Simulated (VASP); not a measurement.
# TlBi (Pm-3m) in VASP: a series of runs

Runs on TlBi. Level: PBEsol. Tasks: single point.

Program: VASP 6.6.1. These are calculated values, not measurements. Logs are shortened: lines on timing, memory, paths and dates and some standing lists are left out, and cuts for length are marked.

## (1) The cell of the first run

Symmetry: Pm-3m, No. 221, cubic system. The conventional cell has a = 3.367 Å, b = 3.367 Å, c = 3.367 Å, α = 90.00°, β = 90.00°, γ = 90.00°. Tl (site symmetry m-3m) has 8 Bi at 2.92 Å and 6 Tl at 3.37 Å within 3.8 Å. Within 3.8 Å of Bi (site symmetry m-3m) lie 8 Tl at 2.92 Å and 6 Bi at 3.37 Å.

## (2) Single point, PBEsol (volume scaled by 0.6)

INCAR

```
SYSTEM = TlBi
ALGO = Normal ; EDIFF = 1E-6
ENCUT = 520 ; GGA = PS
ISIF = 2 ; ISMEAR = -1
LASPH = .TRUE. ; LCHARG = .TRUE.
LELF = .TRUE. ; LREAL = .FALSE.
LVHAR = .TRUE. ; LWAVE = .FALSE.
NBANDS = 21 ; NELM = 80
PREC = Accurate ; SIGMA = 0.05
```

KPOINTS

```
k-points
0
G
  9 9 9
  0 0 0
```

POSCAR

```
TlBi
1.0
    3.3667377610      0.0000000000      0.0000000000
    0.0000000000      3.3667377610      0.0000000000
    0.0000000000      0.0000000000      3.3667377610
Tl Bi
1 1
Direct
    0.0000000000      0.0000000000      0.0000000000
    0.5000000000      0.5000000000      0.5000000000
```

Potentials or basis: VASP PAW PBE potentials, release 64 (Tl_d, Bi_d).

Command:

```console
$ cat potpaw_PBE.64/Tl_d/POTCAR potpaw_PBE.64/Bi_d/POTCAR > POTCAR
$ mpirun -np 1 vasp_std > vasp.out
```

OUTCAR:

```text
SYSTEM = TlBi
   EDIFF = 1E-6
   ENCUT = 520
   GGA = PS
   ISIF = 2
   ISMEAR = -1
   LASPH = .TRUE.
   LREAL = .FALSE.
   NELM = 80
   PREC = Accurate

 ion  position               nearest neighbor table
   1  0.000  0.000  0.000-   2 2.92   2 2.92   2 2.92   2 2.92   2 2.92   2 2.92   2 2.92   2 2.92

   2  0.500  0.500  0.500-   1 2.92   1 2.92   1 2.92   1 2.92   1 2.92   1 2.92   1 2.92   1 2.92

  LATTYP: Found a simple cubic cell.
 ALAT       =     3.3667377610

  Lattice vectors:

 A1 = (   3.3667377610,   0.0000000000,   0.0000000000)
 A2 = (   0.0000000000,   3.3667377610,   0.0000000000)
 A3 = (   0.0000000000,   0.0000000000,   3.3667377610)

Analysis of symmetry for initial positions (statically):
=====================================================================
 Subroutine PRICEL returns:
 Original cell was already a primitive cell.

 Routine SETGRP: Setting up the symmetry group for a
 simple cubic supercell.

 Subroutine GETGRP returns: Found 48 space group operations
 (whereof 48 operations were pure point group operations)
 out of a pool of 48 trial point group operations.

The static configuration has the point symmetry O_h .

Analysis of symmetry for dynamics (positions and initial velocities):
=====================================================================
 Subroutine PRICEL returns:
 Original cell was already a primitive cell.

 Routine SETGRP: Setting up the symmetry group for a
 simple cubic supercell.

 Subroutine GETGRP returns: Found 48 space group operations
 (whereof 48 operations were pure point group operations)
 out of a pool of 48 trial point group operations.

The dynamic configuration has the point symmetry O_h .

 Subroutine INISYM returns: Found 48 space group operations
 (whereof 48 operations are pure point group operations),
 and found     1 'primitive' translations

----------------------------------------------------------------------------------------

                                     Primitive cell

  volume of cell :      38.1617

  direct lattice vectors                    reciprocal lattice vectors
     3.366737761  0.000000000  0.000000000     0.297023431  0.000000000  0.000000000
     0.000000000  3.366737761  0.000000000     0.000000000  0.297023431  0.000000000
     0.000000000  0.000000000  3.366737761     0.000000000  0.000000000  0.297023431

  length of vectors
     3.366737761  3.366737761  3.366737761     0.297023431  0.297023431  0.297023431

  position of ions in fractional coordinates (direct lattice)
     0.000000000  0.000000000  0.000000000
     0.500000000  0.500000000  0.500000000

  ion indices of the primitive-cell ions
   primitive index   ion index
                 1           1
                 2           2

----------------------------------------------------------------------------------------

 KPOINTS: k-points

Automatic generation of k-mesh.
 Grid dimensions read from file:
 generate k-points for:    9    9    9

 Generating k-lattice:

  Cartesian coordinates                     Fractional coordinates (reciprocal lattice)
     0.033002603  0.000000000  0.000000000     0.111111111  0.000000000  0.000000000
     0.000000000  0.033002603  0.000000000     0.000000000  0.111111111  0.000000000
     0.000000000  0.000000000  0.033002603     0.000000000  0.000000000  0.111111111

  Length of vectors
     0.033002603  0.033002603  0.033002603

  Shift w.r.t. Gamma in fractional coordinates (k-lattice)
     0.000000000  0.000000000  0.000000000

 Subroutine IBZKPT returns following result:
 ===========================================

 Found     35 irreducible k-points:

 Following reciprocal coordinates:
            Coordinates               Weight
  0.000000  0.000000  0.000000      1.000000
  0.111111  0.000000  0.000000      6.000000
  0.222222  0.000000  0.000000      6.000000
  0.333333  0.000000  0.000000      6.000000
  0.444444  0.000000  0.000000      6.000000
  0.111111  0.111111  0.000000     12.000000
[... 16 lines left out ...]
  0.333333  0.333333  0.111111     24.000000
  0.444444  0.333333  0.111111     48.000000
 [... further k-points ...]
   k-points           NKPTS =     35   k-points in BZ     NKDIM =     35   number of bands    NBANDS=     21
   number of dos      NEDOS =    301   number of ions     NIONS =      2
   total plane-waves  NPLWV =  21952
   dimension x,y,z NGX =    28 NGY =   28 NGZ =   28
   dimension x,y,z NGXF=    56 NGYF=   56 NGZF=   56
   ions per type =               1   1
   NGX,Y,Z   is equivalent  to a cutoff of  13.83, 13.83, 13.83 a.u.
   NGXF,Y,Z  is equivalent  to a cutoff of  27.65, 27.65, 27.65 a.u.
 SYSTEM =  TlBi
   PREC   = accura    normal or accurate (medium, high low for compatibility)
   ISTART =      0    job   : 0-new  1-cont  2-samecut
   ICHARG =      2    charge: 1-file 2-atom 10-const
   ISPIN  =      1    spin polarized calculation?
   LNONCOLLINEAR =      F non collinear calculations
   LSORBIT =      F    spin-orbit coupling
   LASPH  =      T    aspherical Exc in radial PAW
   ENCUT  =  520.0 eV  38.22 Ry    6.18 a.u.   6.26  6.26  6.26*2*pi/ulx,y,z
   NELM   =     80;   NELMIN=  2; NELMDL= -5     # of ELM steps
   EDIFF  = 0.1E-05   stopping-criterion for ELM
   LREAL  =      F    real-space projection
   EDIFFG = 0.1E-04   stopping-criterion for IOM
   NSW    =      0    number of steps for IOM
   IBRION =     -1    ionic relax: 0-MD 1-quasi-New 2-CG
   NFREE  =      0    steps in history (QN), initial steepest desc. (CG)
   ISIF   =      2    stress and relaxation
   ISYM   =      2    0-nonsym 1-usesym 2-fastsym
   POTIM  = 0.5000    time-step for ionic-motion
   TEBEG  =    0.0;   TEEND  =   0.0 temperature during run
   PSTRESS=    0.0 pullay stress
   NELECT =      28.0000    total number of electrons
   NUPDOWN=      -1.0000    fix difference up-down
   EMIN   =  10.00;   EMAX   =-10.00  energy-range for DOS
   EFERMI =   0.00;   METHOD = LEGACY
   ISMEAR =    -1;   SIGMA  =   0.05  broadening in eV -4-tet -1-fermi 0-gaus
   EFERMI_NEDOS =   21; number of points for ismear=-14 and -15
   IALGO  =     38    algorithm
   IMIX   =      4    mixing-type and parameters
     AMIX     =   0.40;   BMIX     =  1.00
     AMIX_MAG =   1.60;   BMIX_MAG =  1.00
  volume/ion in A,a.u.               =      19.08       128.76
  Fermi-wavevector in a.u.,A,eV,Ry     =   1.476562  2.790297 29.663884  2.180234
  Thomas-Fermi vector in A             =   2.591073
   LORBIT       =      0    0 simple, 1 ext, 2 COOP (PROOUT), +10 PAW based schemes
   GGA     = PS    functional components
   LHFCALC =     F    Hartree Fock is set to
   AEXX    =    0.0000 exact exchange contribution
   IVDW    =     0    specifies the selected vdW correction
   LEPSILON=     F    determine dielectric tensor
   LRPA    =     F    only Hartree local field effects (RPA)
 non-spin polarized calculation
  energy-cutoff  :      520.00
  volume of cell :       38.16
 maximum number of plane-waves:      1039
 NGX is ok and might be reduce to    28
   NGX = 13   NGY = 13   NGZ = 13

 number of electron      28.0000007 magnetization

 Free energy of the ion-electron system (eV)
  ---------------------------------------------------
  ext. energy  EPLUGINS =         0.00000000
  ---------------------------------------------------
  free energy    TOTEN  =        -4.29943535 eV

  energy without entropy =       -4.28770339  energy(sigma->0) =       -4.29356937

 E-fermi :  13.6369     XC(G=0): -12.7801

 val. band max:       13.6165211319   @ k =   0.3333   0.2222   0.1111
 cond. band min:      13.7040341953   @ k =   0.2222   0.1111   0.0000
 fundamental gap:      0.0875130634
 Fermi energy:        13.6369234970

 k-point     1 :       0.0000    0.0000    0.0000
  band No.  band energies     occupation
      1      -9.9125      2.00000
      2      -9.9125      2.00000
      3      -9.6843      2.00000
      4      -9.6843      2.00000
      5      -9.6843      2.00000
      6      -2.6825      2.00000
[... 13 lines left out ...]
     20      24.9766      0.00000
     21      26.4881      0.00000

 k-point     2 :       0.1111    0.0000    0.0000
  band No.  band energies     occupation
      1      -9.9095      2.00000
      2      -9.8853      2.00000
      3      -9.6920      2.00000
      4      -9.6920      2.00000
      5      -9.6820      2.00000
      6      -2.4990      2.00000
[... 13 lines left out ...]
     20      24.8048      0.00000
     21      24.8623      0.00000

 k-point     3 :       0.2222    0.0000    0.0000
  band No.  band energies     occupation
      1      -9.9019      2.00000
      2      -9.8166      2.00000
      3      -9.7114      2.00000
      4      -9.7114      2.00000
      5      -9.6760      2.00000
      6      -1.9575      2.00000
[... 13 lines left out ...]
     20      23.1099      0.00000
     21      23.4459      0.00000

 k-point     4 :       0.3333    0.0000    0.0000
  band No.  band energies     occupation
      1      -9.8932      2.00000
      2      -9.7384      2.00000
      3      -9.7334      2.00000
      4      -9.7334      2.00000
      5      -9.6692      2.00000
      6      -1.1009      2.00000
[... 13 lines left out ...]
     20      22.5382      0.00000
     21      25.6405      0.00000

 k-point     5 :       0.4444    0.0000    0.0000
  band No.  band energies     occupation
      1      -9.8875      2.00000
      2      -9.7477      2.00000
      3      -9.7477      2.00000
      4      -9.6874      2.00000
      5      -9.6647      2.00000
      6      -0.1037      2.00000
[... 13 lines left out ...]
     20      21.9962      0.00000
     21      29.0218      0.00000
[... 382 lines left out ...]
     20      25.5029      0.00000
     21      26.1355      0.00000

 k-point    22 :       0.4444    0.2222    0.1111
  band No.  band energies     occupation
      1      -9.8071      2.00000
      2      -9.8053      2.00000
      3      -9.7656      2.00000
      4      -9.7176      2.00000
      5      -9.6378      2.00000
      6      -0.2994      2.00000
[... 13 lines left out ...]
     20      25.2368      0.00000
     21      26.1918      0.00000

 k-point    23 :       0.3333    0.3333    0.1111
  band No.  band energies     occupation
      1      -9.8237      2.00000
      2      -9.7839      2.00000
      3      -9.7544      2.00000
      4      -9.7451      2.00000
      5      -9.6310      2.00000
      6      -0.4772      2.00000
[... 13 lines left out ...]
     20      26.3120      0.00000
     21      26.5077      0.00000

 k-point    24 :       0.4444    0.3333    0.1111
  band No.  band energies     occupation
      1      -9.8491      2.00000
      2      -9.7738      2.00000
      3      -9.7696      2.00000
      4      -9.7504      2.00000
      5      -9.5863      2.00000
      6      -0.3926      2.00000
[... 13 lines left out ...]
     20      25.9497      0.00000
     21      27.3490      0.00000

 [... further k-points ...]

------------------------ aborting loop because EDIFF is reached ----------------------------------------

  FORCE on cell =-STRESS in cart. coord.  units (eV):
  Direction    XX          YY          ZZ          XY          YZ          ZX
  --------------------------------------------------------------------------------------
  -------------------------------------------------------------------------------------
  Total       14.5182976     14.5182976     14.5182976     -0.0000000      0.0000000     -0.0000000
  in kB      609.5346619    609.5346619    609.5346619     -0.0000000      0.0000000     -0.0000000
  external PRESSURE =     609.5346619 kB  Pullay stress =       0.0000000 kB

 VOLUME and BASIS-vectors are now :
 -----------------------------------------------------------------------------
  energy-cutoff  :      520.00
  volume of cell :       38.16
      direct lattice vectors                 reciprocal lattice vectors
     3.366737761  0.000000000  0.000000000     0.297023431  0.000000000  0.000000000
     0.000000000  3.366737761  0.000000000     0.000000000  0.297023431  0.000000000
     0.000000000  0.000000000  3.366737761     0.000000000  0.000000000  0.297023431

 POSITION                                       TOTAL-FORCE (eV/Angst)
 -----------------------------------------------------------------------------------
      0.00000      0.00000      0.00000         0.000000      0.000000      0.000000
      1.68337      1.68337      1.68337         0.000000      0.000000      0.000000
 -----------------------------------------------------------------------------------
    total drift:                                0.000000      0.000000      0.000000

  FREE ENERGIE OF THE ION-ELECTRON SYSTEM (eV)
  ---------------------------------------------------
  free  energy   TOTEN  =        -4.2994353506 eV

  energy  without entropy=       -4.2877033932  energy(sigma->0) =       -4.29356937
```

Wall time 24 s (1 thread of AMD EPYC 7R43 (Zen 3), shared host); peak memory 0.14 GiB.

What came out:

| Quantity | Value |
| --- | --- |
| Free energy | -4.2994 eV |
| Pressure | 61.0 GPa |
| Band gap on the k mesh | zero (band 14 reaches 16.21 eV, above the bottom of band 15 at 11.00 eV) |

Caveat: the PAW data sets were made with another functional, which shifts forces and pressure a little; spin-orbit coupling is left out, which moves the levels of the heavy elements.

## (3) Single point, PBEsol (volume scaled by 0.65)

INCAR

```
PREC = Accurate
ENCUT = 520
EDIFF = 1E-6
ISMEAR = -1
SIGMA = 0.05
LREAL = False
LASPH = True
NELM = 80
ALGO = Normal
ISIF = 2
LWAVE = False
LCHARG = False
GGA = PS
NBANDS = 21
```

KPOINTS

```
regular mesh
0
Gamma
  9 9 9
```

POSCAR

```
TlBi
1.0
    3.4577744329      0.0000000000      0.0000000000
    0.0000000000      3.4577744329      0.0000000000
    0.0000000000      0.0000000000      3.4577744329
Tl Bi
1 1
Direct
    0.0000000000      0.0000000000      0.0000000000
    0.5000000000      0.5000000000      0.5000000000
```

Potentials or basis: VASP PAW PBE potentials, release 64 (Tl_d, Bi_d).

Command:

```console
$ cat potpaw_PBE.64/Tl_d/POTCAR potpaw_PBE.64/Bi_d/POTCAR > POTCAR
$ mpirun -np 1 vasp_std > vasp.out
```

It took 20 s on 1 thread of AMD EPYC 7R43 (Zen 3), shared host; peak memory 0.14 GiB.

The run converged. Its results:

```yaml
Free_energy: -5.2953 eV
Pressure: 40.4 GPa
Band_gap_on_the_k_mesh: zero (band 14 reaches 14.54 eV, above the bottom of band 15 at 9.74 eV)
```

Levels at points of the mesh, in eV from the Fermi level:
| k point | band 12 | band 13 | band 14 | band 15 | band 16 | band 17 |
| --- | --- | --- | --- | --- | --- | --- |
| (0.00, 0.00, 0.00) | -2.80 | -1.09 | -1.09 | -1.09 | 5.48 | 5.48 |

Caveat: the PAW data sets were made with another functional, which shifts forces and pressure a little; spin-orbit coupling is left out, which moves the levels of the heavy elements.

## (4) Single point, PBEsol (volume scaled by 0.75)

INCAR

```
SYSTEM = TlBi
PREC = Accurate ; ENCUT = 520
EDIFF = 1E-7 ; ISMEAR = -1
SIGMA = 0.05 ; LREAL = .FALSE.
LASPH = .TRUE. ; NELM = 60
ALGO = Normal ; ISIF = 2
LWAVE = .FALSE. ; LCHARG = .FALSE.
GGA = PS ; NBANDS = 21
```

KPOINTS

```
regular mesh
0
G
  9 9 9
  0 0 0
```

POSCAR

```
TlBi
1.0
    3.6267083122      0.0000000000      0.0000000000
    0.0000000000      3.6267083122      0.0000000000
    0.0000000000      0.0000000000      3.6267083122
Tl Bi
1 1
Direct
    0.0000000000      0.0000000000      0.0000000000
    0.5000000000      0.5000000000      0.5000000000
```

Potentials or basis: VASP PAW PBE potentials, release 64 (Tl_d, Bi_d).

Command:

```console
$ cat potpaw_PBE.64/Tl_d/POTCAR potpaw_PBE.64/Bi_d/POTCAR > POTCAR
$ mpirun -np 1 vasp_std > vasp.out
```

OUTCAR:

```text
SYSTEM = TlBi
   PREC = Accurate
   ENCUT = 520
   EDIFF = 1E-7
   ISMEAR = -1
   LREAL = .FALSE.
   LASPH = .TRUE.
   NELM = 60
   ISIF = 2
   GGA = PS

 ion  position               nearest neighbor table
   1  0.000  0.000  0.000-   2 3.14   2 3.14   2 3.14   2 3.14   2 3.14   2 3.14   2 3.14   2 3.14

   2  0.500  0.500  0.500-   1 3.14   1 3.14   1 3.14   1 3.14   1 3.14   1 3.14   1 3.14   1 3.14

  LATTYP: Found a simple cubic cell.
 ALAT       =     3.6267083122

[... 764 lines left out ...]

------------------------ aborting loop because EDIFF is reached ----------------------------------------

  FORCE on cell =-STRESS in cart. coord.  units (eV):
  Direction    XX          YY          ZZ          XY          YZ          ZX
  --------------------------------------------------------------------------------------
  -------------------------------------------------------------------------------------
  Total        4.8866093      4.8866093      4.8866093     -0.0000000      0.0000000     -0.0000000
  in kB      164.1271063    164.1271063    164.1271063     -0.0000000      0.0000000     -0.0000000
  external PRESSURE =     164.1271063 kB  Pullay stress =       0.0000000 kB

 VOLUME and BASIS-vectors are now :
 -----------------------------------------------------------------------------
  energy-cutoff  :      520.00
  volume of cell :       47.70
      direct lattice vectors                 reciprocal lattice vectors
     3.626708312  0.000000000  0.000000000     0.275732128  0.000000000  0.000000000
     0.000000000  3.626708312  0.000000000     0.000000000  0.275732128  0.000000000
     0.000000000  0.000000000  3.626708312     0.000000000  0.000000000  0.275732128

 POSITION                                       TOTAL-FORCE (eV/Angst)
 -----------------------------------------------------------------------------------
      0.00000      0.00000      0.00000         0.000000      0.000000      0.000000
      1.81335      1.81335      1.81335         0.000000      0.000000      0.000000
 -----------------------------------------------------------------------------------
    total drift:                                0.000000      0.000000      0.000000

  FREE ENERGIE OF THE ION-ELECTRON SYSTEM (eV)
  ---------------------------------------------------
  free  energy   TOTEN  =        -6.3702463188 eV

  energy  without entropy=       -6.3586298623  energy(sigma->0) =       -6.36443809
```

stdout:

```text
POSCAR found type information on POSCAR TlBi
 POSCAR found :  2 types and       2 ions
 scaLAPACK will be used
 -----------------------------------------------------------------------------
|                                                                             |
|                                                                             |
|     You enforced a specific xc type in the INCAR file but a different       |
|     I HOPE YOU KNOW WHAT YOU ARE DOING!                                     |
|                                                                             |
 -----------------------------------------------------------------------------

 LDA part: xc-table for (Slater+PW92), standard interpolation
 POSCAR, INCAR and KPOINTS ok, starting setup
 FFT: planning ... GRIDC
 FFT: planning ... GRID_SOFT
 FFT: planning ... GRID
 WAVECAR not read
 entering main loop
```

Wall time 30 s (1 thread of AMD EPYC 7R43 (Zen 3), shared host); peak memory 0.14 GiB.

What came out:

- Free energy: -6.3702 eV
- Pressure: 16.4 GPa
- Band gap on the k mesh: zero (band 14 reaches 11.88 eV, above the bottom of band 15 at 7.76 eV)

Levels at points of the mesh, in eV from the Fermi level:
| k point | band 11 | band 12 | band 13 | band 14 | band 15 | band 16 | band 17 | band 18 |
| --- | --- | --- | --- | --- | --- | --- | --- | --- |
| (0.00, 0.00, 0.00) | -11.55 | -3.58 | -0.81 | -0.81 | -0.81 | 5.19 | 5.19 | 10.27 |

Caveat: the PAW data sets were made with another functional, which shifts forces and pressure a little; spin-orbit coupling is left out, which moves the levels of the heavy elements.

## (5) The runs side by side

| cell | gap on the mesh (eV) | pressure (GPa) |
| --- | --- | --- |
| a = 3.367 Å, 2 atoms | none | 61.0 |
| a = 3.458 Å, 2 atoms | none | 40.4 |
| a = 3.627 Å, 2 atoms | none | 16.4 |

Alike in all rows: task single point; level PBEsol; potentials or basis VASP PAW PBE potentials, release 64 (Tl_d, Bi_d); no spin polarisation; k mesh 9 × 9 × 9; cutoff (eV) 520; smearing fermi-dirac 0.05 eV.

Caveats: the PAW data sets were made with another functional, which shifts forces and pressure a little; spin-orbit coupling is left out, which moves the levels of the heavy elements.

Total energies depend on the potentials used, so only differences within one code and one set of settings carry meaning.
